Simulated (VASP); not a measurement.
# LiGa (I4_1/amd) in VASP: single point with PBEsol

Aim: the single point of LiGa with PBEsol.

All numbers are computed with VASP 6.6.1; they aren't measurements. Logs are shortened: lines on timing, memory, paths and dates and some standing lists are left out, and cuts for length are marked.

### 1 The cell of the first run

The structure is tetragonal, space group I4_1/amd (No. 141). The conventional cell has a = 4.362 Å, b = 4.362 Å, c = 6.292 Å, α = 90.00°, β = 90.00°, γ = 90.00°. Within 3.5 Å of Li (site symmetry -4m2) lie 4 Li at 2.69 Å and 10 Ga at 2.69 to 3.15 Å. Within 3.5 Å of Ga (site symmetry -4m2) lie 4 Ga at 2.69 Å and 10 Li at 2.69 to 3.15 Å.

### 2 Single point, PBEsol (zz strain of +2 %)

Input file INCAR:

```
SYSTEM = LiGa
PREC     = Accurate       ! precision mode
ENCUT    = 520            ! plane-wave cutoff, eV
EDIFF    = 1E-6           ! SCF threshold, eV
ISMEAR   = -1             ! smearing method
SIGMA    = 0.05           ! smearing width, eV
LREAL    = .FALSE.        ! projectors in reciprocal space
LASPH    = .TRUE.         ! aspherical terms in the spheres
NELM     = 60             ! most SCF steps
ALGO     = Normal         ! electronic algorithm
ISIF     = 2              ! what is computed and relaxed
LWAVE    = .FALSE.        ! write WAVECAR
LCHARG   = .FALSE.        ! write CHGCAR
GGA      = PS             ! functional
NBANDS   = 24             ! bands
```

Input file KPOINTS:

```
Automatic mesh
0
G
  12 12 12
  0 0 0
```

Input file POSCAR:

```
LiGa
1.0
    0.0000000000      3.0845000000      3.1461900000
    3.0845000000      0.0000000000      3.1461900000
    3.0845000000      3.0845000000      0.0000000000
Li Ga
2 2
Direct
    0.0000000000      0.0000000000      0.0000000000
    0.2500000000      0.2500000000      0.2500000000
    0.5000000000      0.5000000000      0.5000000000
    0.7500000000      0.7500000000      0.7500000000
```

Potentials or basis: VASP PAW PBE potentials, release 64 (Li_sv, Ga_d).

Run with:

```sh
$ cat potpaw_PBE.64/Li_sv/POTCAR potpaw_PBE.64/Ga_d/POTCAR > POTCAR
$ mpirun -np 1 vasp_std > vasp.out
```

OUTCAR:

```text
SYSTEM = LiGa
   PREC = Accurate
   ENCUT = 520
   EDIFF = 1E-6
   ISMEAR = -1
   LREAL = .FALSE.
   LASPH = .TRUE.
   NELM = 60
   ISIF = 2
   GGA = PS

 ion  position               nearest neighbor table
   1  0.000  0.000  0.000-   4 2.69   4 2.69   4 2.69   4 2.69
   2  0.250  0.250  0.250-   3 2.69   3 2.69   3 2.69   3 2.69
   3  0.500  0.500  0.500-   2 2.69   2 2.69   2 2.69   2 2.69   4 2.69   4 2.69   4 2.69   4 2.69

   4  0.750  0.750  0.750-   3 2.69   3 2.69   3 2.69   1 2.69   3 2.69   1 2.69   1 2.69   1 2.69

  LATTYP: Found a body centered tetragonal cell.
 ALAT       =     4.3621417331
 C/A-ratio  =     1.4424978336

  Lattice vectors:

 A1 = (  -3.0845000000,   0.0000000000,   3.1461900000)
 A2 = (   3.0845000000,   0.0000000000,   3.1461900000)
 A3 = (   0.0000000000,   3.0845000000,  -3.1461900000)

Analysis of symmetry for initial positions (statically):
=====================================================================
 Subroutine PRICEL returns:
 Original cell was already a primitive cell.

 Routine SETGRP: Setting up the symmetry group for a
 body centered tetragonal supercell.

 Subroutine GETGRP returns: Found 16 space group operations
 (whereof  8 operations were pure point group operations)
 out of a pool of 16 trial point group operations.

The static configuration has the point symmetry D_2d.
 The point group associated with its full space group is D_4h.

Analysis of symmetry for dynamics (positions and initial velocities):
=====================================================================
 Subroutine PRICEL returns:
 Original cell was already a primitive cell.

 Routine SETGRP: Setting up the symmetry group for a
 body centered tetragonal supercell.

 Subroutine GETGRP returns: Found 16 space group operations
 (whereof  8 operations were pure point group operations)
 out of a pool of 16 trial point group operations.

The dynamic configuration has the point symmetry D_2d.
 The point group associated with its full space group is D_4h.

 Subroutine INISYM returns: Found 16 space group operations
 (whereof  8 operations are pure point group operations),
 and found     1 'primitive' translations

----------------------------------------------------------------------------------------

                                     Primitive cell

  volume of cell :      59.8666

  direct lattice vectors                    reciprocal lattice vectors
     0.000000000  3.084500000  3.146190000    -0.162100827  0.162100827  0.158922379
     3.084500000  0.000000000  3.146190000     0.162100827 -0.162100827  0.158922379
     3.084500000  3.084500000  0.000000000     0.162100827  0.162100827 -0.158922379

  length of vectors
     4.405979093  4.405979093  4.362141733     0.278943863  0.278943863  0.278943863

  position of ions in fractional coordinates (direct lattice)
     0.000000000  0.000000000  0.000000000
     0.250000000  0.250000000  0.250000000
     0.500000000  0.500000000  0.500000000
     0.750000000  0.750000000  0.750000000

  ion indices of the primitive-cell ions
   primitive index   ion index
                 1           1
                 2           2
                 3           3
                 4           4

----------------------------------------------------------------------------------------

 KPOINTS: Automatic mesh

Automatic generation of k-mesh.
 Grid dimensions read from file:
 generate k-points for:   12   12   12

 Generating k-lattice:

  Cartesian coordinates                     Fractional coordinates (reciprocal lattice)
    -0.013508402  0.013508402  0.013243532     0.083333333 -0.000000000  0.000000000
     0.013508402 -0.013508402  0.013243532    -0.000000000  0.083333333  0.000000000
     0.013508402  0.013508402 -0.013243532     0.000000000  0.000000000  0.083333333

  Length of vectors
     0.023245322  0.023245322  0.023245322

  Shift w.r.t. Gamma in fractional coordinates (k-lattice)
     0.000000000  0.000000000  0.000000000

 Subroutine IBZKPT returns following result:
 ===========================================

 Found    163 irreducible k-points:

 Following reciprocal coordinates:
            Coordinates               Weight
  0.000000  0.000000  0.000000      1.000000
  0.083333  0.000000  0.000000      8.000000
  0.166667  0.000000  0.000000      8.000000
  0.250000  0.000000  0.000000      8.000000
  0.333333 -0.000000  0.000000      8.000000
  0.416667  0.000000  0.000000      8.000000
[... 16 lines left out ...]
  0.500000  0.166667  0.000000      8.000000
 -0.416667  0.166667  0.000000      8.000000
 [... further k-points ...]
   k-points           NKPTS =    163   k-points in BZ     NKDIM =    163   number of bands    NBANDS=     24
   number of dos      NEDOS =    301   number of ions     NIONS =      4
   total plane-waves  NPLWV =  41472
   dimension x,y,z NGX =    36 NGY =   36 NGZ =   32
   dimension x,y,z NGXF=    72 NGYF=   72 NGZF=   64
   ions per type =               2   2
   NGX,Y,Z   is equivalent  to a cutoff of  13.58, 13.58, 12.20 a.u.
   NGXF,Y,Z  is equivalent  to a cutoff of  27.17, 27.17, 24.39 a.u.
 SYSTEM =  LiGa
   PREC   = accura    normal or accurate (medium, high low for compatibility)
   ISTART =      0    job   : 0-new  1-cont  2-samecut
   ICHARG =      2    charge: 1-file 2-atom 10-const
   ISPIN  =      1    spin polarized calculation?
   LNONCOLLINEAR =      F non collinear calculations
   LSORBIT =      F    spin-orbit coupling
   LASPH  =      T    aspherical Exc in radial PAW
   ENCUT  =  520.0 eV  38.22 Ry    6.18 a.u.   8.19  8.19  8.11*2*pi/ulx,y,z
   NELM   =     60;   NELMIN=  2; NELMDL= -5     # of ELM steps
   EDIFF  = 0.1E-05   stopping-criterion for ELM
   LREAL  =      F    real-space projection
   EDIFFG = 0.1E-04   stopping-criterion for IOM
   NSW    =      0    number of steps for IOM
   IBRION =     -1    ionic relax: 0-MD 1-quasi-New 2-CG
   NFREE  =      0    steps in history (QN), initial steepest desc. (CG)
   ISIF   =      2    stress and relaxation
   ISYM   =      2    0-nonsym 1-usesym 2-fastsym
   POTIM  = 0.5000    time-step for ionic-motion
   TEBEG  =    0.0;   TEEND  =   0.0 temperature during run
   PSTRESS=    0.0 pullay stress
   NELECT =      32.0000    total number of electrons
   NUPDOWN=      -1.0000    fix difference up-down
   EMIN   =  10.00;   EMAX   =-10.00  energy-range for DOS
   EFERMI =   0.00;   METHOD = LEGACY
   ISMEAR =    -1;   SIGMA  =   0.05  broadening in eV -4-tet -1-fermi 0-gaus
   EFERMI_NEDOS =   21; number of points for ismear=-14 and -15
   IALGO  =     38    algorithm
   IMIX   =      4    mixing-type and parameters
     AMIX     =   0.40;   BMIX     =  1.00
     AMIX_MAG =   1.60;   BMIX_MAG =  1.00
  volume/ion in A,a.u.               =      14.97       101.00
  Fermi-wavevector in a.u.,A,eV,Ry     =   1.328607  2.510704 24.016971  1.765198
  Thomas-Fermi vector in A             =   2.457832
   LORBIT       =      0    0 simple, 1 ext, 2 COOP (PROOUT), +10 PAW based schemes
   GGA     = PS    functional components
   LHFCALC =     F    Hartree Fock is set to
   AEXX    =    0.0000 exact exchange contribution
   IVDW    =     0    specifies the selected vdW correction
   LEPSILON=     F    determine dielectric tensor
   LRPA    =     F    only Hartree local field effects (RPA)
 non-spin polarized calculation
  energy-cutoff  :      520.00
  volume of cell :       59.87
 maximum number of plane-waves:      1631
 NGX is ok and might be reduce to    36
   NGX = 17   NGY = 17   NGZ = 17

 number of electron      31.9999988 magnetization

 Free energy of the ion-electron system (eV)
  ---------------------------------------------------
  ext. energy  EPLUGINS =         0.00000000
  ---------------------------------------------------
  free energy    TOTEN  =       -12.00339619 eV

  energy without entropy =      -11.99820815  energy(sigma->0) =      -12.00080217

 E-fermi :   5.2686     XC(G=0): -10.1616

 val. band max:        5.2509346445   @ k =  -0.4167  -0.0000   0.4167
 cond. band min:       5.3000568261   @ k =   0.3333  -0.0000   0.0000
 fundamental gap:      0.0491221816
 Fermi energy:         5.2686017453

 k-point     1 :       0.0000    0.0000    0.0000
  band No.  band energies     occupation
      1     -41.3919      2.00000
      2     -41.3397      2.00000
      3     -10.2590      2.00000
      4     -10.2590      2.00000
      5     -10.2514      2.00000
      6     -10.2366      2.00000
[... 16 lines left out ...]
     23       9.6206      0.00000
     24      10.4742      0.00000

 k-point     2 :       0.0833    0.0000    0.0000
  band No.  band energies     occupation
      1     -41.3912      2.00000
      2     -41.3402      2.00000
      3     -10.2653      2.00000
      4     -10.2626      2.00000
      5     -10.2546      2.00000
      6     -10.2266      2.00000
[... 16 lines left out ...]
     23       9.6392      0.00000
     24      10.6990      0.00000

 k-point     3 :       0.1667    0.0000    0.0000
  band No.  band energies     occupation
      1     -41.3892      2.00000
      2     -41.3421      2.00000
      3     -10.2745      2.00000
      4     -10.2708      2.00000
      5     -10.2527      2.00000
      6     -10.2121      2.00000
[... 16 lines left out ...]
     23       9.8169      0.00000
     24      11.5369      0.00000
[... 514 lines left out ...]
 k-point    23 :       0.5000    0.1667    0.0000
  band No.  band energies     occupation
      1     -41.3768      2.00000
      2     -41.3542      2.00000
      3     -10.2985      2.00000
      4     -10.2866      2.00000
      5     -10.2344      2.00000
      6     -10.1737      2.00000
[... 16 lines left out ...]
     23      13.3466      0.00000
     24      14.1152      0.00000

 k-point    24 :      -0.4167    0.1667    0.0000
  band No.  band energies     occupation
      1     -41.3764      2.00000
      2     -41.3545      2.00000
      3     -10.2962      2.00000
      4     -10.2912      2.00000
      5     -10.2266      2.00000
      6     -10.1743      2.00000
[... 16 lines left out ...]
     23      12.5959      0.00000
     24      15.2476      0.00000

 [... further k-points ...]

------------------------ aborting loop because EDIFF is reached ----------------------------------------

  FORCE on cell =-STRESS in cart. coord.  units (eV):
  Direction    XX          YY          ZZ          XY          YZ          ZX
  --------------------------------------------------------------------------------------
  -------------------------------------------------------------------------------------
  Total       -0.3585886     -0.3585886     -0.5732991      0.0000000      0.0000000      0.0000000
  in kB       -9.5967145     -9.5967145    -15.3428965      0.0000000      0.0000000      0.0000000
  external PRESSURE =     -11.5121085 kB  Pullay stress =       0.0000000 kB

 VOLUME and BASIS-vectors are now :
 -----------------------------------------------------------------------------
  energy-cutoff  :      520.00
  volume of cell :       59.87
      direct lattice vectors                 reciprocal lattice vectors
     0.000000000  3.084500000  3.146190000    -0.162100827  0.162100827  0.158922379
     3.084500000  0.000000000  3.146190000     0.162100827 -0.162100827  0.158922379
     3.084500000  3.084500000  0.000000000     0.162100827  0.162100827 -0.158922379

 POSITION                                       TOTAL-FORCE (eV/Angst)
 -----------------------------------------------------------------------------------
      0.00000      0.00000      0.00000         0.000000     -0.000000     -0.000000
      1.54225      1.54225      1.57309         0.000000     -0.000000     -0.000000
      3.08450      3.08450      3.14619        -0.000000     -0.000000     -0.000000
      4.62675      4.62675      4.71928         0.000000      0.000000      0.000000
 -----------------------------------------------------------------------------------
    total drift:                                0.000000      0.000000      0.000000

  FREE ENERGIE OF THE ION-ELECTRON SYSTEM (eV)
  ---------------------------------------------------
  free  energy   TOTEN  =       -12.0033961904 eV

  energy  without entropy=      -11.9982081496  energy(sigma->0) =      -12.00080217
```

Run time: 4 min. Hardware: 1 thread of Intel Xeon 8259CL, shared host; peak memory 0.33 GiB.

What came out:

- Free energy: -12.0034 eV
- Band gap on the k mesh: zero (bands 16 and 17 overlap by 0.62 eV)

Levels at points of the mesh, in eV from the Fermi level:
```
           k point  band 13  band 14  band 15  band 16  band 17  band 18  band 19  band 20
(0.00, 0.00, 0.00)   -10.41     0.47     0.48     0.49     0.49     0.99     0.99     1.09
(0.50, 0.00, 0.00)    -8.76    -6.29    -1.09    -0.93    -0.13     0.87     0.99     4.93
(0.50, 0.50, 0.00)    -7.27    -7.27    -3.17    -3.17     0.10     0.10     7.49     7.49
(0.50, 0.00, 0.50)    -7.18    -7.18    -3.28    -3.28    -0.06    -0.06     7.25     7.25
```

Caveat: the cell differs from its parent crystal (zz strain of +2 %); the cutoff is under 1.25 times the usual one of these potentials, so pressure, stress and relaxed cells hold a basis-set (Pulay) error; the PAW data sets were made with another functional, which shifts forces and pressure a little.
